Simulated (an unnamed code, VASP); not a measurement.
## Cross-check of Li5SbO5 (C2/m) between VASP and the unnamed code

Aim: how closely do two programs agree when they are given the same cell, functional and k mesh? The cell is taken from a series of runs on this material, whose earlier steps may have relaxed, scaled, displaced or heated it; both programs get it as it stands.

Calculated with the unnamed code; plane waves, with VASP 6.6.1 beside it; HSE06.

## (1) The structure

It takes space group C2/m (No. 12, monoclinic). Conventional cell: a = 9.670 Å, b = 4.028 Å, c = 5.799 Å, α = 90.00°, β = 108.95°, γ = 90.00°. Nearest to Li lie 5 O at 1.94 to 2.35 Å. Nearest to Li lie 4 O at 1.95 to 2.12 Å. Nearest to Li lie 5 O at 2.00 to 2.22 Å. Sb has 6 O at 1.98 to 2.01 Å nearest. Nearest to O lie 5 Li at 1.94 to 2.05 Å and 1 Sb at 1.98 Å. Nearest to O lie 2 Sb at 2.01 Å and 4 Li at 2.22 to 2.35 Å. Farther neighbours and most contacts between anions are not listed.

## (2) VASP: single point, HSE06

With cell and atoms fixed, the geometry can't cause a difference; cores, projectors, grids and the points listed under the comparison can.

Lines of VASP's logs that name or quote its potential files are left out.

The run reads the wave functions of an earlier VASP run, which isn't shown here.

File INCAR:

```
SYSTEM = Li5SbO5
PREC = Accurate
ENCUT = 650
EDIFF = 1E-06
NELM = 100
ISMEAR = -1
SIGMA = 0.01
LREAL = .FALSE.
ALGO = Normal
LHFCALC = .TRUE.
AEXX = 0.25
GGA = PE
HFSCREEN = 0.208
LASPH = .TRUE.
NBANDS = 36
PRECFOCK = Fast
LORBIT = 11
LWAVE = .FALSE.
LCHARG = .FALSE.
KPAR = 8
NCORE = 2
ISIF = 2
```

File POSCAR:

```
Li5SbO5
1.0
    4.8348778764     -2.0140530815     -0.0021526839
    4.8348778764      2.0140530815     -0.0021526839
   -1.8804084835      0.0000000000      5.4856490171
Li Sb O
5 1 5
Direct
    0.2883091681      0.2883091681      0.6570909139
    0.0000000000      0.0000000000      0.5000000000
    0.6885690503      0.6885690503      0.8600242792
    0.3114309497      0.3114309497      0.1399757208
    0.7116908319      0.7116908319      0.3429090861
    0.0000000000      0.0000000000      0.0000000000
    0.1450620366      0.1450620366      0.8258356072
    0.5000000000      0.5000000000      0.0000000000
    0.8420899785      0.8420899785      0.6814697858
    0.1579100215      0.1579100215      0.3185302142
    0.8549379634      0.8549379634      0.1741643928
```

File KPOINTS:

```
Automatic mesh
0
Gamma
5 5 4
0 0 0
```

The projector-augmented-wave data sets are Li_sv, Sb and O (PBE family, release 64).

On the command line:

```console
$ mpirun -np 16 vasp_std
```

Numbers of over 12 decimals in the logs are rounded to 6 here.

The program printed:

```text
[banner, memory and clock lines left out]
running   16 mpi-ranks, on    1 nodes
 distrk:  each k-point on    2 cores,    8 groups
 distr:  one band on    2 cores,    1 groups

 POSCAR found type information on POSCAR LiSbO
 POSCAR found :  3 types and      11 ions
 LDA part: xc-table for (Slater+PW92), standard interpolation
 found WAVECAR, reading the header
 POSCAR, INCAR and KPOINTS ok, starting setup
 FFT: planning ... GRIDC
 FFT: planning ... GRID_SOFT
 FFT: planning ... GRID
 reading WAVECAR
 the WAVECAR file was read successfully
 initial charge from wavefunction
 entering main loop
       N       E                     dE             d eps       ncg     rms          rms(c)
DAV:   1    -0.715710149788E+02   -0.71571E+02   -0.28605E+00  2420   0.969E+00    0.210E+01
DAV:   2    -0.715909369861E+02   -0.19922E-01   -0.13369E-01  3248   0.194E+00    0.140E+01
DAV:   3    -0.715863963395E+02    0.45406E-02   -0.11604E-02  3312   0.613E-01    0.868E+00
DAV:   4    -0.715853776232E+02    0.10187E-02   -0.14484E-03  3036   0.207E-01    0.514E+00
DAV:   5    -0.715849783488E+02    0.39927E-03   -0.28403E-04  2880   0.113E-01    0.304E+00
DAV:   6    -0.715848721989E+02    0.10615E-03   -0.99816E-05  2904   0.667E-02    0.181E+00
DAV:   7    -0.715848506853E+02    0.21514E-04   -0.28842E-05  2908   0.342E-02    0.108E+00
DAV:   8    -0.715848526664E+02   -0.19811E-05   -0.11001E-05  2700   0.193E-02    0.648E-01
DAV:   9    -0.715848587433E+02   -0.60769E-05   -0.43269E-06  2432   0.125E-02    0.387E-01
DAV:  10    -0.715848641376E+02   -0.53943E-05   -0.21508E-06  2220   0.908E-03    0.232E-01
DAV:  11    -0.715848678768E+02   -0.37392E-05   -0.10340E-06  1984   0.632E-03    0.139E-01
DAV:  12    -0.715848702357E+02   -0.23589E-05   -0.62232E-07  1844   0.467E-03    0.835E-02
DAV:  13    -0.715848716799E+02   -0.14442E-05   -0.35428E-07  1800   0.343E-03    0.501E-02
DAV:  14    -0.715848725365E+02   -0.85652E-06   -0.19960E-07  1772   0.257E-03
   1 F= -.71584873E+02 E0= -.71584873E+02  d E =-.246292E-12
```

Hardware: 16 MPI ranks of Intel Xeon Platinum 8488C (Sapphire Rapids), shared host.

Parts of OUTCAR (step 2):

```text
ion  position               nearest neighbor table
   1  0.288  0.288  0.657-   7 1.94  10 1.96   9 2.07   9 2.07   6 3.09   6 3.09
   2  0.000  0.000  0.500-   7 1.95  11 1.95  10 2.12   9 2.12   6 2.90   6 2.90
   3  0.689  0.689  0.860-  11 2.00   7 2.05   7 2.05   9 2.07   8 2.22   6 2.85   6 3.00   6 3.00

  LATTYP: Found a base centered monoclinic cell.
 ALAT       =     9.6697567113
 B/A-ratio  =     0.4165674777
 C/A-ratio  =     0.5997037820
 COS(beta)  =    -0.3246859949

 Subroutine GETGRP returns: Found  4 space group operations
 (whereof  4 operations were pure point group operations)

The static configuration has the point symmetry C_2h.

 Found     33 irreducible k-points:

   k-points           NKPTS =     33   k-points in BZ     NKDIM =    100   number of bands    NBANDS=     36

   dimension x,y,z NGX =    48 NGY =   48 NGZ =   48
   dimension x,y,z NGXF=    96 NGYF=   96 NGZF=   96

   ENCUT  =  650.0 eV  47.77 Ry    6.91 a.u.  10.89 10.89 12.05*2*pi/ulx,y,z

   NELECT =      50.0000    total number of electrons

 k-points in reciprocal lattice and weights: Automatic mesh
   0.00000000  0.00000000  0.00000000       0.010
   0.20000000 -0.00000000 -0.00000000       0.040
   0.40000000 -0.00000000  0.00000000       0.040
   0.20000000  0.20000000 -0.00000000       0.020
   0.40000000  0.20000000 -0.00000000       0.040
  -0.40000000  0.20000000  0.00000000       0.040
  -0.20000000  0.20000000  0.00000000       0.020
   0.40000000  0.40000000 -0.00000000       0.020
  -0.40000000  0.40000000  0.00000000       0.020
[...]
0.40000000  0.40000000  0.50000000       0.020
  -0.40000000  0.40000000  0.50000000       0.020

  exchange ACFDT corr.  =         0.00000000  see jH, gK, PRB 81, 115126

 average (electrostatic) potential at core
       1 -53.3645       2 -53.7574       3 -53.5244       4 -53.5244       5 -53.3645
       6 -85.4906       7 -64.0740       8 -64.6664       9 -63.9256      10 -63.9256
      11 -64.0740

 E-fermi :   1.8998

 k-point     1 :       0.0000    0.0000    0.0000
  band No.  band energies     occupation
    ...
     21       0.6939      2.00000
     22       0.9235      2.00000
     23       0.9285      2.00000
     24       1.0423      2.00000
     25       1.3328      2.00000
     26       6.4559      0.00000
     27       8.8871      0.00000
     28      11.6474      0.00000
     29      12.6169      0.00000
     30      13.4368      0.00000
    ...

 k-point     2 :       0.2000   -0.0000   -0.0000
  band No.  band energies     occupation
    ...
     21       0.6527      2.00000
     22       0.7571      2.00000
     23       0.9032      2.00000
     24       1.0348      2.00000
     25       1.3950      2.00000
     26       7.2510      0.00000
     27       8.7517      0.00000
     28      11.3586      0.00000
     29      12.0394      0.00000
     30      12.8850      0.00000
    ...

 k-point     3 :       0.4000   -0.0000    0.0000
  band No.  band energies     occupation
    ...
     21       0.6608      2.00000
     22       0.9233      2.00000
     23       1.1583      2.00000
     24       1.4038      2.00000
     25       1.5144      2.00000
     26       8.2301      0.00000
     27       9.0781      0.00000
     28      10.7652      0.00000
     29      11.4469      0.00000
     30      12.4179      0.00000
    ...

  Total       -1.8543248     -1.9863141     -1.9550781      0.0000000      0.0000000     -0.0207129
  in kB      -27.8130257    -29.7927337    -29.3242253      0.0000000      0.0000000     -0.3106735
  external PRESSURE =     -28.9766616 kB  Pullay stress =       0.0000000 kB

  energy-cutoff  :      650.00
  volume of cell :      106.82
      direct lattice vectors                 reciprocal lattice vectors
     4.834877876 -2.014053082 -0.002152684     0.103431014 -0.248255622  0.035454794
     4.834877876  2.014053082 -0.002152684     0.103431014  0.248255622  0.035454794
    -1.880408483  0.000000000  5.485649017     0.000081177  0.000000000  0.182321662

 POSITION                                       TOTAL-FORCE (eV/Angst)
 -----------------------------------------------------------------------------------
      1.55228      0.00000      3.60333        -0.037635      0.000000     -0.011282
     -0.94020      0.00000      2.74282         0.000000      0.000000     -0.000000
      5.04110      0.00000      4.71483         0.035954      0.000000      0.021163
      2.74825      0.00000      0.76652        -0.035954      0.000000     -0.021163
      6.23707      0.00000      1.87801         0.037635      0.000000      0.011282
      0.00000      0.00000      0.00000         0.000000      0.000000     -0.000000
     -0.15019      0.00000      4.52962        -0.385585      0.000000      0.196312
      4.83488      0.00000     -0.00215         0.000000      0.000000     -0.000000
      6.86136      0.00000      3.73468         0.209005      0.000000      0.394052
      0.92798      0.00000      1.74667        -0.209005      0.000000     -0.394052
      7.93954      0.00000      0.95172         0.385585      0.000000     -0.196312
 -----------------------------------------------------------------------------------
    total drift:                               -0.000001      0.000000      0.000001

  FREE ENERGIE OF THE ION-ELECTRON SYSTEM (eV)
  ---------------------------------------------------
  free  energy   TOTEN  =       -71.5848725365 eV

  energy  without entropy=      -71.5848725365  energy(sigma->0) =      -71.58487254

 total charge
# of ion       s       p       d       tot
------------------------------------------
    1        2.021   0.064   0.000   2.086
    2        2.023   0.067   0.000   2.090
    3        2.023   0.068   0.000   2.091
    4        2.023   0.068   0.000   2.091
    5        2.021   0.064   0.000   2.086
    6        0.907   1.210   0.331   2.448
    7        1.557   3.547   0.000   5.103
    8        1.558   3.558   0.000   5.117
    9        1.556   3.525   0.000   5.081
   10        1.556   3.525   0.000   5.081
   11        1.557   3.547   0.000   5.103
--------------------------------------------------
tot         18.802  19.244   0.331  38.376

[... 3 further parts left out ...]
```

The run ends at a pressure of -2.90 GPa, with forces up to 0.45 eV/Å.

(Part 1 of 2 ends here.)

[Lines on the potential files, build, host, timing and source positions are cut from VASP's logs without a mark.]

[Logs are printed without paths, hosts, clocks, repeated set-up lines and the standing remarks that a program may print on its own settings, such as how far it seeks lower states.]

[Hosts, paths, dates, database ids (printed as entryN), source tags and the programs' standing remarks are cut or masked in the printed files.]

[VASP runs that did not converge can be left out without a line of their own.]
